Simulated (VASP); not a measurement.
# MgSc: single point with PBEsol

Crystal: MgSc.

```xyz
4
Lattice="5.1105 0.0000 0.0000 0.0000 3.3058 0.0000 0.0000 0.0000 5.2582" Properties=species:S:1:pos:R:3 pbc="T T T"
Mg    3.8329    1.6529    4.2350
Mg    1.2776    1.6529    1.0232
Sc    3.8329    0.0000    1.5988
Sc    1.2776    0.0000    3.6595
```

| Quantity | Value |
| --- | --- |
| Program | VASP 6.6.1 |
| Task | single point |
| Functional | PBEsol |
| Potentials or basis | VASP PAW PBE potentials, release 64 (Mg, Sc_sv) |
| Cutoff | 520 eV |
| k mesh | 5 × 7 × 5 |
| Occupations | methfessel-paxton, width 0.1 eV |
| Spin | no spin polarisation |

- Pressure: 1.2 GPa
- Largest force: 0.068 eV/Å
- Band gap on the k mesh: zero (bands 13 and 14 overlap by 0.62 eV)

Forces in eV/Å, atoms in the order of the input:
```
Mg   0.000  0.000 -0.068
Mg   0.000  0.000  0.068
Sc   0.000  0.000 -0.029
Sc   0.000  0.000  0.029
```

Stress tensor (GPa, compression positive):
```
1.17 0.00 0.00
0.00 1.19 0.00
0.00 0.00 1.37
```

Levels at points of the mesh, in eV from the Fermi level:
```
           k point  band 9  band 10  band 11  band 12  band 13  band 14  band 15  band 16  band 17  band 18
(0.00, 0.00, 0.00)   -6.12    -2.41    -0.87    -0.66    -0.58    -0.08    -0.07     2.04     2.12     2.33
```

Wall time 68 s on 1 thread of Intel(R) Xeon(R) Platinum 8488C (Sapphire Rapids) (shared host), peak memory 0.23 GiB.

Caveat: the PAW data sets were made with another functional, which shifts forces and pressure a little.
